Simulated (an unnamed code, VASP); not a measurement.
# CeO2: VASP beside the unnamed code, part 2 of 3

Aim: how closely do two programs agree when they are given the same cell, functional and k mesh?

VASP 6.6.1 and the unnamed code.

So far: The starting structure; VASP: band structure, PBEsol.

In doubt: the elements are of a kind flagged for part-filled d or f shells, though by formal charges that shell is empty here, so the flag may not apply; the elements are of a kind flagged for part-filled d or f shells, though by formal charges that shell is empty here, so the flag may not apply.

### Step 3. The unnamed code: band structure, PBEsol

Level of this step: the unnamed code beside VASP: Kohn-Sham DFT, plane waves, PBEsol (unnamed code).

The unnamed code runs on its default PAW (the set named soft_2) files.

The same cell, functional, mesh and smearing now go to the unnamed code, which takes its cutoff from its data sets.

input.yaml reads:

```yaml
crystal:
  lattice:
    - [0.0, 2.70365, 2.70365]
    - [2.70365, 0.0, 2.70365]
    - [2.70365, 2.70365, 0.0]
  atoms:
    - { symbol: Ce, position: [0.0, 0.0, 0.0], spin: 1.0 }
    - { symbol: O, position: [0.25, 0.25, 0.25] }
    - { symbol: O, position: [0.75, 0.75, 0.75] }
hamiltonian:
  xc: pbesol
  pseudopotentials: { kind: paw }
magnetization:
  spin_polarized: true
kpoints:
  mp_grid: { grid: [5, 5, 5] }
  band_path:
    path:
      - [0.0, 0.0, 0.0]
      - [0.16667, 0.0, 0.16667]
      - [0.33333, 0.0, 0.33333]
      - [0.5, 0.0, 0.5]
      - [0.5, 0.08333, 0.58333]
      - [0.5, 0.18333, 0.68333]
      - [0.5, 0.25, 0.75]
      - [0.45, 0.3, 0.75]
      - [0.40833, 0.34167, 0.75]
      - [0.35, 0.35, 0.7]
      - [0.225, 0.225, 0.45]
      - [0.075, 0.075, 0.15]
      - [0.03333, 0.03333, 0.03333]
      - [0.23333, 0.23333, 0.23333]
      - [0.4, 0.4, 0.4]
      - [0.51667, 0.46667, 0.51667]
      - [0.55833, 0.38333, 0.55833]
      - [0.60833, 0.28333, 0.60833]
      - [0.60833, 0.25, 0.64167]
      - [0.55833, 0.25, 0.69167]
      - [0.51667, 0.25, 0.73333]
      - [0.5, 0.3, 0.7]
      - [0.5, 0.38333, 0.61667]
      - [0.5, 0.48333, 0.51667]
      - [0.475, 0.475, 0.55]
      - [0.425, 0.425, 0.65]
      - [0.38333, 0.38333, 0.73333]
      - [0.59167, 0.18333, 0.59167]
      - [0.55, 0.1, 0.55]
      - [0.5, 0.0, 0.5]
    npoints: 1
scf:
  occupations: { method: gaussian, width: 0.02 }
  n_extra_bands: 9
output:
  forces: true
  stress: true
  eigenvalues: true
```

On the command line:

```sh
> dft run input.yaml --threads 2 --pin off --max-ram 4608MiB --backend cpu --events-out ev --progress --plain --runs-dir out
```

Numbers of over 12 decimals in the logs are rounded to 6 here.

The log of the run:

```text
scf.n_extra_bands = 9 over 12 filled bands (N_el = 24.0): the run solves 21 bands
Engine: dft, aarch64-unknown-linux-gnu
Pseudopotentials: kind: paw
Pseudopotential: Ce, paw, valence charge 12, recommended cutoff 420 eV (normal), Ce.paw
Pseudopotential: O, paw, valence charge 6, recommended cutoff 420 eV (normal), O.paw
Functional definition: PBEsol
  exchange = pbesol_x
  correlation = pbesol_c
Crystal: 3 atoms, lattice volume = 39.526 Å³
Basis set: ecut = 420 eV, 749 PW (Γ), exchange–correlation on 54×54×54 points (8 copies of the dense FFT grid, shifted against one another)
Bands: 21, of which v1, the nominal top of the filled ones, is band 12 counted from 1 (11 counted from 0)
Symmetry: 48 space group operations
Space group: Fm-3m (ITA 225), of the structure as read, at distance tolerance 3.4e-5 Å
Magnetic group: BNS 225.116 (UNI 1618), of the structure as read, at distance tolerance 3.4e-5 Å
k-points: 10 of 125
Non-local potential: Ce, projectors of the file, l = 0: 3, l = 1: 2, l = 2: 2, l = 3: 3
Non-local potential: O, projectors of the file, l = 0: 2, l = 1: 2, l = 2: 1
PAW form: soft (Blöchl's): semilocal exchange-correlation on the pseudo side does not see the compensation charge
PAW frozen core: Ce, regenerated for the run's functional, and the local potential with it (the file was generated under x = pbe(κ = 0.804, μ = 0.219515), c = pbe(β = 0.066725))
PAW frozen core: O, regenerated for the run's functional, and the local potential with it (the file was generated under x = pbe(κ = 0.804, μ = 0.219515), c = pbe(β = 0.066725))
PAW one-centre angular grid: Ce, 590 points (default); XC on 64 Gauss nodes
PAW one-centre angular grid: O, 110 points (default); XC on 64 Gauss nodes
Initial density: superposition of atomic densities (chi_scale 0.1, normalization cell, long waves kept (reshape's long-wave potential 0.00 eV rms))
Starting moments: Σ|m| = 1 μB on 1 of 3 sites
Initial wavefunctions: pseudopotential atomic-orbital guess
Functional: x = pbesol(κ = 0.804, μ = 0.123457), c = pbesol(β = 0.046)
SCF iter   1: F=—  HF=-7613.499008 eV  |F-HF|=—  |Δ(HF+E_count)|=         —  Δρ=1.01e-1 (↑1.01e-1 ↓8.70e-2)  dr2=4.82e0  dr2_m=5.56e-1  M=0.000 μB ∫|m|=0.045 μB  β_m=0.30  ethr=3.10e-3  ⟨swp⟩=5.8  Hψ=1856  notcnv=0
Mixer restart at iter 1: flushing history
preconditioner: auto → none  [insulator: Δε(μ)=3.017 eV  Ē_g=12.152 eV  σ=0.020 eV  W_gap=1.00  n_scr=14 (ndim 8)  ℏωp=27.7 eV  f_vac=0.002  D(μ)=0.00/eV (n_scr^D=0)  ε∞_Penn≈6.2]
SCF iter   2: F=—  HF=-7612.399194 eV  |F-HF|=—  |Δ(HF+E_count)|=    1.10e0  Δρ=6.06e-2 (↑5.93e-2 ↓6.06e-2)  dr2=1.22e0  dr2_m=2.73e-1  M=0.000 μB ∫|m|=0.042 μB  β_m=0.44  ethr=3.10e-3  ⟨swp⟩=3.8  Hψ=1172  notcnv=0  defer=36
SCF iter   3: F=—  HF=-7611.983603 eV  |F-HF|=—  |Δ(HF+E_count)|=   4.16e-1  Δρ=2.41e-2 (↑2.20e-2 ↓2.41e-2)  dr2=3.28e-1  dr2_m=4.09e-2  M=0.000 μB ∫|m|=0.024 μB  β_m=0.44  ethr=3.10e-3  ⟨swp⟩=3.0  Hψ=926  notcnv=0  defer=36
SCF iter   4: F=—  HF=-7611.915213 eV  |F-HF|=—  |Δ(HF+E_count)|=   6.84e-2  Δρ=8.18e-3 (↑3.77e-3 ↓8.18e-3)  dr2=2.08e-2  dr2_m=3.92e-3  M=0.000 μB ∫|m|=0.015 μB  β_m=0.54  ethr=1.37e-3  ⟨swp⟩=3.2  Hψ=893  notcnv=0  defer=40
SCF iter   5: F=—  HF=-7611.922118 eV  |F-HF|=—  |Δ(HF+E_count)|=   6.91e-3  Δρ=1.33e-3 (↑8.45e-4 ↓1.33e-3)  dr2=4.24e-4  dr2_m=1.44e-4  M=0.000 μB ∫|m|=0.007 μB  β_m=0.69  ethr=8.66e-5  ⟨swp⟩=3.0  Hψ=940  notcnv=0  defer=40
SCF iter   6: F=—  HF=-7611.923332 eV  |F-HF|=—  |Δ(HF+E_count)|=   1.21e-3  Δρ=5.36e-4 (↑3.48e-4 ↓5.36e-4)  dr2=2.79e-4  dr2_m=6.16e-6  M=0.000 μB ∫|m|=0.003 μB  β_m=0.84  ethr=1.77e-6  ⟨swp⟩=2.0  Hψ=790  notcnv=0  defer=40
SCF iter   7: F=—  HF=-7611.923707 eV  |F-HF|=—  |Δ(HF+E_count)|=   3.75e-4  Δρ=2.17e-4 (↑1.32e-4 ↓2.17e-4)  dr2=4.77e-5  dr2_m=8.95e-7  M=0.000 μB ∫|m|=0.001 μB  β_m=0.92  ethr=1.16e-6  ⟨swp⟩=2.1  Hψ=804  notcnv=0  defer=40
SCF iter   8: F=—  HF=-7611.924510 eV  |F-HF|=—  |Δ(HF+E_count)|=   8.03e-4  Δρ=3.98e-5 (↑3.87e-5 ↓3.98e-5)  dr2=2.70e-6  dr2_m=2.51e-9  M=0.000 μB ∫|m|=0.000 μB  β_m=0.96  ethr=1.99e-7  ⟨swp⟩=2.0  Hψ=800  notcnv=0  defer=40
SCF iter   9: F=—  HF=-7611.924514 eV  |F-HF|=—  |Δ(HF+E_count)|=   4.28e-6  Δρ=6.31e-6 (↑6.31e-6 ↓1.69e-6)  dr2=2.84e-8  dr2_m=2.46e-9  M=0.000 μB ∫|m|=0.000 μB  β_m=0.98  ethr=1.13e-8  ⟨swp⟩=2.0  Hψ=660  notcnv=0  defer=40
SCF iter  10: F=—  HF=-7611.924514 eV  |F-HF|=—  |Δ(HF+E_count)|=   5.15e-8  Δρ=2.46e-6 (↑2.46e-6 ↓1.65e-6)  dr2=7.10e-9  dr2_m=1.09e-10  M=0.000 μB ∫|m|=0.000 μB  β_m=0.99  ethr=1.18e-10  ⟨swp⟩=2.0  Hψ=660  notcnv=0  defer=40
SCF iter  11: F=-7611.924514 eV  HF=-7611.924514 eV  |F-HF|=6.13e-10  |Δ(HF+E_count)|=   5.27e-9  Δρ=6.36e-7 (↑6.36e-7 ↓6.11e-7)  dr2=6.31e-10  dr2_m=2.38e-13  M=0.000 μB ∫|m|=0.000 μB  ethr=2.96e-11  ⟨swp⟩=7.3  Hψ=1859  notcnv=0
SCF 1 converged in 11 iterations: F = -7611.924514 eV  dr2 = 6.31e-10
  greatest PAW one-centre occupation: 0.988 electrons in one spin orbital (limit 2), on the Ce atom at site 0 (counted from 0), in its partial waves of l = 0
WARN: the starting moments were not kept: the SCF closed with an absolute magnetisation of 4.8e-7 μB, where they sum to 1 μB in size (1 site). That is at most 0.1 of that sum. Measured as dr2_m measures the in/out step, that magnetisation stands 7.1e-14 eV from none, at or under the dr2_threshold of 1.0e-7 eV: it is no larger than a step whose dr2_m would equal this threshold. The system may hold no moment; this SCF  [...]
NSCF: frozen V_eff on 30 k-points
SCF converged after 11 iterations
Magnetization: 0.0000 μB (12.0000 up, 12.0000 down)
Absolute magnetization: 0.0000 μB (∫|ρ↑−ρ↓|, with the PAW one-centre terms)
Spin contamination: 0.0000 ħ² per cell (⟨S²⟩ above its minimum at these occupations)
Per-site moments (μB) at R_I (Å): [(-9.934715989161413e-8, 0.965840), (1.1088362337091202e-7, 0.965840), (1.1088362333814827e-7, 0.965840)]
Free energy (F): -7611.924514 eV
Harris-Foulkes:  -7611.924514 eV  (|F-HF|=6.13e-10)
Internal energy: -7611.924514 eV  (E = F + TS)
E sigma→0 (E₀):  -7611.924514 eV
Fermi energy:    12.051666 eV
--- Per-component energies (eV) ---
  E_band       = 28.709213
  E_kinetic    = 738.145381
  E_local      = -916.852759  (includes V_loc(G=0)·N_el)
  E_nonlocal   = 34.157449
  E_hartree    = 324.366668
  E_xc         = -376.109435
  E_vxc        = -445.164453  (∫ρ·V_xc dr)
  E_paw        = -5685.317685  (= ΣΔE_a)
  E_vpaw       = -30.314701  (= ΣTr[D̂ρ^β])
  E_aug_tail   = 0.004841  (compensation charges beyond the density's cutoff)
  E_ewald      = -1730.615845
  E_core_change = 0.296871  (= ΣΔE_core)
  E_smearing   = -0.000000  (= −TS)
  E_closure    = -0.000000  (closes the sum)
  Σ components = -7611.924514   (vs F -7611.924514, Δ=0.00e0)
--- Forces (eV/Å), atoms counted from 1 ---
  atom   1  Ce    -0.00000000    -0.00000000     0.00000000
  atom   2  O      0.00000000    -0.00000000    -0.00000000
  atom   3  O      0.00000000     0.00000000    -0.00000000
  max |Σ_I F_I| component: 1.85e-17 eV/Å
--- Stress (GPa, compression-positive) ---
       -0.985874       0.000000      -0.000000
        0.000000      -0.985874       0.000000
       -0.000000      -0.000000      -0.985874
  P = ⅓ Tr σ = -0.9859 GPa (-9.859 kbar)
--- Band table (eV; the first three rows and the last of 20) ---
  k-point 0 ↑: bands = [... 8 lower, 7.1451, 10.4627, 10.4627, 10.4627, 13.4035, 13.4035, 13.4035, 13.6780, ... 5 higher]
  k-point 1 ↑: bands = [... 8 lower, 8.0861, 10.1545, 10.3352, 10.3352, 13.3604, 13.3604, 13.4069, 13.6993, ... 5 higher]
  k-point 2 ↑: bands = [... 8 lower, 9.5081, 9.9254, 10.2671, 10.2671, 13.1869, 13.2782, 13.2782, 13.4124, ... 5 higher]
  k-point 9 ↓: bands = [... 8 lower, 9.3392, 10.0972, 10.1494, 10.8211, 13.1605, 13.2886, 13.3041, 13.4852, ... 5 higher]
```

Run time: 2.5 s. Hardware: 2 threads of Arm Neoverse V2, shared host; peak memory 0.33 GiB.

### Step 4. Differences

Known differences besides the PAW data sets themselves: the cutoff is 420 eV in the unnamed code and 520 eV in VASP; the unnamed code makes its cores anew for this functional, VASP keeps those of its PBE data sets; VASP leaves aspherical gradient terms in its spheres out (LASPH is not set), the unnamed code keeps them. Total energies have different zeros and are not compared.

Both answers:

```csv
quantity,unnamed code,VASP,difference
pressure (GPa),-0.99,-1.04,+0.05
```

The unnamed code's pressure holds a Pulay correction of 0.64 GPa; VASP's holds none.

### Step 5. Further runs

An all-electron run, which needs no data sets, serves as referee.

```csv
run,difference in pressure (GPa)
as above,0.052
The unnamed code's all-electron LAPW method,0.11
```

The further unnamed-code run took 17 s on 2 threads of Arm Neoverse V2, shared host.

### Step 6. The unnamed code: band structure, r2SCAN

The same path points are solved in both programs, so levels can be compared one by one.

Edit input.yaml of step 3 so:

```diff
@@ -10,3 +10,3 @@
 hamiltonian:
-  xc: pbesol
+  xc: r2scan
   pseudopotentials: { kind: paw }
```

The log of the run:

```text
[...]
Crystal: 3 atoms, lattice volume = 39.526 Å³
Basis set: ecut = 500 eV, 965 PW (Γ), exchange–correlation on 120×120×120 points (64 copies of the dense FFT grid, shifted against one another)
Bands: 21, of which v1, the nominal top of the filled ones, is band 12 counted from 1 (11 counted from 0)
Symmetry: 48 space group operations
[...]
k-point 1 ↑: bands = [... 8 lower, 7.9227, 10.0565, 10.2274, 10.2274, 13.6030, 13.6030, 13.6558, 13.8437, ... 5 higher]
  k-point 2 ↑: bands = [... 8 lower, 9.3638, 9.8228, 10.1597, 10.1597, 13.3444, 13.4877, 13.4877, 13.6611, ... 5 higher]
  k-point 9 ↓: bands = [... 8 lower, 9.1985, 9.9728, 10.0163, 10.6883, 13.3247, 13.4836, 13.4860, 13.6881, ... 5 higher]
[key lines of the parts left out:]
SCF converged after 14 iterations
Magnetization: 0.0000 μB (12.0000 up, 12.0000 down)
Free energy (F): -7732.812375 eV
Fermi energy:    12.073761 eV
P = ⅓ Tr σ = 3.3052 GPa (33.052 kbar)
```

Run time: 6 s. Hardware: 2 threads; peak memory 0.42 GiB.

### Step 7. VASP: band structure, r2SCAN

The same cell, functional, mesh and smearing now go to VASP, with its own data sets and cutoff.

INCAR reads:

```
SYSTEM = CeO2
PREC = Accurate
ENCUT = 520
EDIFF = 1E-06
NELM = 150
ISMEAR = 0
SIGMA = 0.02
LREAL = .FALSE.
ALGO = Normal
METAGGA = R2SCAN
LASPH = .TRUE.
NBANDS = 26
ISPIN = 2
MAGMOM = 1 0 0
LMAXMIX = 6
AMIX = 0.2
BMIX = 1E-04
AMIX_MAG = 0.8
BMIX_MAG = 1E-04
LORBIT = 11
LWAVE = .FALSE.
LCHARG = .FALSE.
KPAR = 4
```

POSCAR reads:

```
CeO2
1.0
    0.0000000000      2.7036500000      2.7036500000
    2.7036500000      0.0000000000      2.7036500000
    2.7036500000      2.7036500000      0.0000000000
Ce O
1 2
Direct
    0.0000000000      0.0000000000      0.0000000000
    0.2500000000      0.2500000000      0.2500000000
    0.7500000000      0.7500000000      0.7500000000
```

KPOINTS reads:

```
Automatic mesh
0
Gamma
5 5 5
0 0 0
```

KPOINTS_OPT reads:

```
Line mode
16
Line-mode
Reciprocal
  0.00000000   0.00000000   0.00000000 GAMMA
  0.50000000   0.00000000   0.50000000 X

  0.50000000   0.00000000   0.50000000 X
  0.50000000   0.25000000   0.75000000 W

  0.50000000   0.25000000   0.75000000 W
  0.37500000   0.37500000   0.75000000 K

  0.37500000   0.37500000   0.75000000 K
  0.00000000   0.00000000   0.00000000 GAMMA

  0.00000000   0.00000000   0.00000000 GAMMA
  0.50000000   0.50000000   0.50000000 L

  0.50000000   0.50000000   0.50000000 L
  0.62500000   0.25000000   0.62500000 U

  0.62500000   0.25000000   0.62500000 U
  0.50000000   0.25000000   0.75000000 W

  0.50000000   0.25000000   0.75000000 W
  0.50000000   0.50000000   0.50000000 L

  0.50000000   0.50000000   0.50000000 L
  0.37500000   0.37500000   0.75000000 K

  0.62500000   0.25000000   0.62500000 U
  0.50000000   0.00000000   0.50000000 X
```

Potentials, in the order of the species: Ce and O (PBE family, release 64).

On the command line:

```sh
> mpirun -np 4 vasp_std
```

The log of the run:

```text
[banner, memory and clock lines left out]
running    4 mpi-ranks, on    1 nodes
[...]
[... a notice as in an earlier step ...]

 LDA part: xc-table for (None), standard interpolation
 POSCAR, INCAR and KPOINTS ok, starting setup
[...]
entering main loop
       N       E                     dE             d eps       ncg     rms          rms(c)
DAV:   1     0.176179822701E+03    0.17618E+03   -0.10941E+04  1152   0.121E+03
DAV:   2    -0.428656872604E+02   -0.21905E+03   -0.17025E+03  1094   0.252E+02
DAV:   3    -0.672518755685E+02   -0.24386E+02   -0.23698E+02  1232   0.986E+01
DAV:   4    -0.678512139004E+02   -0.59934E+00   -0.59668E+00  1524   0.137E+01
[...]
DAV:  30    -0.540249214145E+02   -0.17455E-04   -0.61989E-05  1488   0.626E-02    0.449E-02
DAV:  31    -0.540249170067E+02    0.44078E-05   -0.96730E-06  1312   0.253E-02    0.447E-02
DAV:  32    -0.540249161829E+02    0.82376E-06   -0.52075E-06  1144   0.216E-02
   1 F= -.54024916E+02 E0= -.54024916E+02  d E =-.687105E-11  mag=     0.0000
 Start KPOINTS_OPT (optional k-point list driver)
k-point batch [1-10\160]
       N       E                     dE             ncg
DAV:   1     0.989022814722E+03   -0.12575E+04     1120
DAV:   2    -0.103385026936E+04   -0.20229E+04     1128
DAV:   3    -0.128257485997E+04   -0.24872E+03     1212
DAV:   4    -0.128888556454E+04   -0.63107E+01     1636
DAV:   5    -0.128907278828E+04   -0.18722E+00     1466
DAV:   6    -0.128907918893E+04   -0.64006E-02     1622
DAV:   7    -0.128907920398E+04   -0.15052E-04     1442
DAV:   8    -0.128907920421E+04   -0.23452E-06      998
[...]
k-point batch [151-160\160]
       N       E                     dE             ncg
DAV:   1     0.819805656657E+03   -0.82107E+04     1128
DAV:   2    -0.970107340256E+03   -0.17899E+04     1106
DAV:   3    -0.121901691889E+04   -0.24891E+03     1310
DAV:   4    -0.122577158337E+04   -0.67547E+01     1544
DAV:   5    -0.122609287945E+04   -0.32130E+00     1514
DAV:   6    -0.122609459604E+04   -0.17166E-02     1512
DAV:   7    -0.122609462246E+04   -0.26411E-04     1468
DAV:   8    -0.122609462294E+04   -0.48621E-06      910
```

From OUTCAR (step 7):

```text
  Total        0.6719052      0.6719052      0.6719052      0.0000000      0.0000000     -0.0000000
  in kB       27.2356159     27.2356159     27.2356159      0.0000000      0.0000000     -0.0000000
  external PRESSURE =      27.2356159 kB  Pullay stress =       0.0000000 kB

 POSITION                                       TOTAL-FORCE (eV/Angst)
 -----------------------------------------------------------------------------------
      0.00000      0.00000      0.00000         0.000000      0.000000      0.000000
      1.35183      1.35183      1.35183         0.000000      0.000000      0.000000
      4.05548      4.05548      4.05548        -0.000000     -0.000000     -0.000000
 -----------------------------------------------------------------------------------
    total drift:                                0.000000      0.000000      0.000000

  FREE ENERGIE OF THE ION-ELECTRON SYSTEM (eV)
  ---------------------------------------------------
  free  energy   TOTEN  =       -54.0249161829 eV

  energy  without entropy=      -54.0249161829  energy(sigma->0) =      -54.02491618

 magnetization (x)
# of ion       s       p       d       f       tot
--------------------------------------------------
    1        0.000  -0.000   0.000   0.000   0.000
    2       -0.000  -0.000   0.000   0.000  -0.000
    3       -0.000  -0.000   0.000   0.000  -0.000
--------------------------------------------------
tot          0.000  -0.000   0.000   0.000  -0.000

[... 2 parts as in an earlier step ...]

[... 1 further part left out ...]
[key lines of the parts left out:]
E-fermi :   5.0820
```

At this level the cell is under a pressure of 2.7 GPa, so at these settings it is away from equilibrium.

### Step 8. Differences

What differs besides the data sets and the points named for the pairs above, as far as they apply: VASP keeps PBE cores, the unnamed code makes them for the functional; the cutoff is 500 eV in the unnamed code and 520 eV in VASP. Total energies have different zeros and are not compared.

Both answers:

```csv
quantity,unnamed code,VASP,difference
pressure (GPa),3.31,2.72,+0.58
```

The unnamed code's pressure holds a Pulay correction of 0.10 GPa; VASP's holds none.

### Step 9. What moves the difference

An all-electron run, which needs no data sets, serves as referee.

```csv
run,difference in pressure (GPa)
as above,0.58
The unnamed code's all-electron LAPW method,0.62
```

The further unnamed-code run took 40 s on 2 threads of Arm Neoverse V2, shared host.

(Part 2 of 3 ends here.)

[Lines on the potential files, build, host, timing and source positions are cut from VASP's logs without a mark.]

[Logs are printed without paths, hosts, clocks, repeated set-up lines and the standing remarks that a program may print on its own settings, such as how far it seeks lower states.]

[Hosts, paths, dates, database ids (printed as entryN), source tags and the programs' standing remarks are cut or masked in the printed files.]
